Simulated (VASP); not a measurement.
# Hf2SnC (P6_3/mmc) in VASP: notebook, part 2 of 4

VASP 6.6.1.

## 3. Single point, PBEsol (15.94 Å³/atom)

This run uses another cell than the first one, of 15.94 Å³/atom.

INCAR reads:

```
SYSTEM = Hf2SnC
  PREC = Accurate
  ENCUT = 520
  EDIFF = 1E-7
  ISMEAR = 0
  SIGMA = 0.1
  LREAL = .FALSE.
  LASPH = .TRUE.
  NELM = 100
  ALGO = Normal
  ISIF = 2
  LWAVE = .FALSE.
  LCHARG = .TRUE.
  GGA = PS
  LELF = .TRUE.
  LVHAR = .TRUE.
  NBANDS = 48
```

KPOINTS reads:

```
Automatic mesh
0
G
  12 12 4
  0 0 0
```

POSCAR reads:

```
Hf2SnC
1.0
    3.2273324918      0.0000000000      0.0000000000
   -1.6136662459      2.7949519243      0.0000000000
    0.0000000000      0.0000000000     14.1387469512
Hf Sn C
4 2 2
Direct
    0.3333333333      0.6666666667      0.0867727242
    0.6666666667      0.3333333333      0.5867727242
    0.6666666667      0.3333333333      0.9132272758
    0.3333333333      0.6666666667      0.4132272758
    0.3333333333      0.6666666667      0.7500000000
    0.6666666667      0.3333333333      0.2500000000
    0.0000000000      0.0000000000      0.0000000000
    0.0000000000      0.0000000000      0.5000000000
```

Potentials or basis: VASP PAW PBE potentials, release 64 (Hf_pv, Sn_d, C).

Command:

```bash
$ cat potpaw_PBE.64/Hf_pv/POTCAR potpaw_PBE.64/Sn_d/POTCAR potpaw_PBE.64/C/POTCAR > POTCAR
$ mpirun -np 1 vasp_std > vasp.out
```

OUTCAR:

```text
SYSTEM = Hf2SnC
   PREC = Accurate
   ENCUT = 520
   EDIFF = 1E-7
   ISMEAR = 0
   LREAL = .FALSE.
   LASPH = .TRUE.
   NELM = 100
   ISIF = 2
   GGA = PS

 ion  position               nearest neighbor table
   1  0.333  0.667  0.087-   7 2.23   7 2.23   7 2.23   6 2.97   6 2.97   6 2.97   3 3.08   3 3.08
                             3 3.08
   2  0.667  0.333  0.587-   8 2.23   8 2.23   8 2.23   5 2.97   5 2.97   5 2.97   4 3.08   4 3.08
                             4 3.08
   3  0.667  0.333  0.913-   7 2.23   7 2.23   7 2.23   5 2.97   5 2.97   5 2.97   1 3.08   1 3.08
                             1 3.08
   4  0.333  0.667  0.413-   8 2.23   8 2.23   8 2.23   6 2.97   6 2.97   6 2.97   2 3.08   2 3.08
                             2 3.08
   5  0.333  0.667  0.750-   2 2.97   3 2.97   2 2.97   3 2.97   2 2.97   3 2.97
   6  0.667  0.333  0.250-   1 2.97   4 2.97   1 2.97   4 2.97   1 2.97   4 2.97
   7  0.000  0.000  0.000-   1 2.23   3 2.23   1 2.23   3 2.23   3 2.23   1 2.23
   8  0.000  0.000  0.500-   2 2.23   4 2.23   4 2.23   2 2.23   2 2.23   4 2.23

  LATTYP: Found a hexagonal cell.
 ALAT       =     3.2273324918
 C/A-ratio  =     4.3809390533

  Lattice vectors:

 A1 = (   3.2273324918,   0.0000000000,   0.0000000000)
 A2 = (  -1.6136662459,   2.7949519243,   0.0000000000)
 A3 = (   0.0000000000,   0.0000000000,  14.1387469512)

Analysis of symmetry for initial positions (statically):
=====================================================================
 Subroutine PRICEL returns:
 Original cell was already a primitive cell.

 Routine SETGRP: Setting up the symmetry group for a
 hexagonal supercell.

 Subroutine GETGRP returns: Found 24 space group operations
 (whereof 12 operations were pure point group operations)
 out of a pool of 24 trial point group operations.

The static configuration has the point symmetry D_3d.
 The point group associated with its full space group is D_6h.

Analysis of symmetry for dynamics (positions and initial velocities):
=====================================================================
 Subroutine PRICEL returns:
[... 144 lines left out ...]
  Fermi-wavevector in a.u.,A,eV,Ry     =   1.377642  2.603366 25.822462  1.897897
  Thomas-Fermi vector in A             =   2.502777
   LORBIT       =      0    0 simple, 1 ext, 2 COOP (PROOUT), +10 PAW based schemes
   GGA     = PS    functional components
   LHFCALC =     F    Hartree Fock is set to
   AEXX    =    0.0000 exact exchange contribution
   IVDW    =     0    specifies the selected vdW correction
   LEPSILON=     F    determine dielectric tensor
   LRPA    =     F    only Hartree local field effects (RPA)
 non-spin polarized calculation
 Gauss-broadening in eV      SIGMA  =   0.10
  energy-cutoff  :      520.00
  volume of cell :      127.53
 maximum number of plane-waves:      3504
   NGX = 13   NGY = 13   NGZ = 53

 number of electron      75.9999989 magnetization

 Free energy of the ion-electron system (eV)
  ---------------------------------------------------
  ext. energy  EPLUGINS =         0.00000000
  ---------------------------------------------------
  free energy    TOTEN  =       -76.40131177 eV

  energy without entropy =      -76.38140516  energy(sigma->0) =      -76.39135846

 E-fermi :   8.0319     XC(G=0): -12.2124

 val. band max:        8.0108834119   @ k =   0.3333   0.3333   0.5000
 cond. band min:       8.0358325683   @ k =   0.0833   0.0833   0.5000
 fundamental gap:      0.0249491564
 Fermi energy:         8.0319429495

 k-point     1 :       0.0000    0.0000    0.0000
  band No.  band energies     occupation
      1     -22.6416      2.00000
      2     -22.6309      2.00000
      3     -22.0531      2.00000
      4     -22.0405      2.00000
      5     -21.9163      2.00000
      6     -21.9163      2.00000
[... 1213 lines left out ...]
     47      11.8605      0.00000
     48      12.0815      0.00000

 [... further k-points ...]
[... 5 lines left out ...]
  --------------------------------------------------------------------------------------
  -------------------------------------------------------------------------------------
  Total        8.2041451      8.2041451      8.0953310      0.0000000      0.0000000      0.0000000
  in kB      103.0658864    103.0658864    101.6988919      0.0000000      0.0000000      0.0000000
  external PRESSURE =     102.6102216 kB  Pullay stress =       0.0000000 kB

 VOLUME and BASIS-vectors are now :
 -----------------------------------------------------------------------------
  energy-cutoff  :      520.00
  volume of cell :      127.53
      direct lattice vectors                 reciprocal lattice vectors
     3.227332492  0.000000000  0.000000000     0.309853417  0.178893954  0.000000000
    -1.613666246  2.794951924  0.000000000     0.000000000  0.357787907  0.000000000
     0.000000000  0.000000000 14.138746951     0.000000000  0.000000000  0.070727626

 POSITION                                       TOTAL-FORCE (eV/Angst)
 -----------------------------------------------------------------------------------
     -0.00000      1.86330      1.22686        -0.000000     -0.000000     -0.055130
      1.61367      0.93165      8.29623         0.000000      0.000000     -0.055130
      1.61367      0.93165     12.91189         0.000000      0.000000      0.055130
     -0.00000      1.86330      5.84252        -0.000000     -0.000000      0.055130
     -0.00000      1.86330     10.60406        -0.000000     -0.000000     -0.000000
      1.61367      0.93165      3.53469        -0.000000      0.000000     -0.000000
      0.00000      0.00000      0.00000        -0.000000     -0.000000     -0.000000
      0.00000      0.00000      7.06937        -0.000000     -0.000000     -0.000000
 -----------------------------------------------------------------------------------
    total drift:                                0.000000     -0.000000      0.000000

  FREE ENERGIE OF THE ION-ELECTRON SYSTEM (eV)
  ---------------------------------------------------
  free  energy   TOTEN  =       -76.4013117671 eV

  energy  without entropy=      -76.3814051623  energy(sigma->0) =      -76.39135846
```

OSZICAR:

```text
N       E                     dE             d eps       ncg     rms          rms(c)
DAV:   1     0.731198244981E+03    0.73120E+03   -0.37722E+04  5752   0.207E+03
DAV:   2     0.255091580374E+02   -0.70569E+03   -0.67731E+03  5528   0.591E+02
DAV:   3    -0.785457196337E+02   -0.10405E+03   -0.99497E+02  6360   0.170E+02
DAV:   4    -0.852689573471E+02   -0.67232E+01   -0.65886E+01  6904   0.409E+01
DAV:   5    -0.855197203660E+02   -0.25076E+00   -0.25023E+00  7160   0.813E+00    0.118E+02
DAV:   6    -0.763257045179E+02    0.91940E+01   -0.42192E+01  6376   0.222E+01    0.708E+01
DAV:   7    -0.764985513018E+02   -0.17285E+00   -0.69723E+00  6488   0.107E+01    0.177E+01
DAV:   8    -0.764146654207E+02    0.83886E-01   -0.74834E-01  6440   0.386E+00    0.349E+00
DAV:   9    -0.764029012338E+02    0.11764E-01   -0.12229E-01  7144   0.156E+00    0.123E+00
DAV:  10    -0.764013799519E+02    0.15213E-02   -0.20437E-02  6648   0.781E-01    0.405E-01
DAV:  11    -0.764013230684E+02    0.56884E-04   -0.17296E-03  6824   0.223E-01    0.117E-01
DAV:  12    -0.764013231396E+02   -0.71132E-07   -0.22517E-04  7064   0.661E-02    0.832E-02
DAV:  13    -0.764013113144E+02    0.11825E-04   -0.94473E-05  6816   0.371E-02    0.789E-03
DAV:  14    -0.764013118095E+02   -0.49514E-06   -0.12924E-05  6504   0.140E-02    0.683E-03
DAV:  15    -0.764013117671E+02    0.42419E-07   -0.87092E-07  5600   0.416E-03
   1 F= -.76401312E+02 E0= -.76391358E+02  d E =-.199066E-01
```

stdout:

```text
POSCAR found type information on POSCAR HfSnC
 POSCAR found :  3 types and       8 ions
 scaLAPACK will be used
 -----------------------------------------------------------------------------
|                                                                             |
|                                                                             |
|     You enforced a specific xc type in the INCAR file but a different       |
|     I HOPE YOU KNOW WHAT YOU ARE DOING!                                     |
|                                                                             |
 -----------------------------------------------------------------------------

 LDA part: xc-table for (Slater+PW92), standard interpolation
 POSCAR, INCAR and KPOINTS ok, starting setup
 FFT: planning ... GRIDC
 FFT: planning ... GRID_SOFT
 FFT: planning ... GRID
 WAVECAR not read
 entering main loop
```

It took 3 min on 1 thread of Intel Xeon 6975P-C (Granite Rapids), shared host; peak memory 0.44 GiB.

What came out:

```yaml
Free_energy: -76.4013 eV
Pressure: 10.3 GPa
Largest_force: 0.055 eV/Å
Band_gap_on_the_k_mesh: zero (bands 38 and 39 overlap by 1.83 eV)
```

Forces on the atoms (eV/Å):
```
Hf   0.000  0.000 -0.055
Hf   0.000  0.000 -0.055
Hf   0.000  0.000  0.055
Hf   0.000  0.000  0.055
Sn   0.000  0.000  0.000
Sn   0.000  0.000  0.000
C    0.000  0.000  0.000
C    0.000  0.000  0.000
```

Caveat: the cell stands under pressure; the PAW data sets were made with another functional, which shifts forces and pressure a little; spin-orbit coupling is left out, which moves the levels of the heavy elements.

[end of part 2 of 4]

The gap in the log of VASP goes by the Fermi energy; the results here count the filled bands.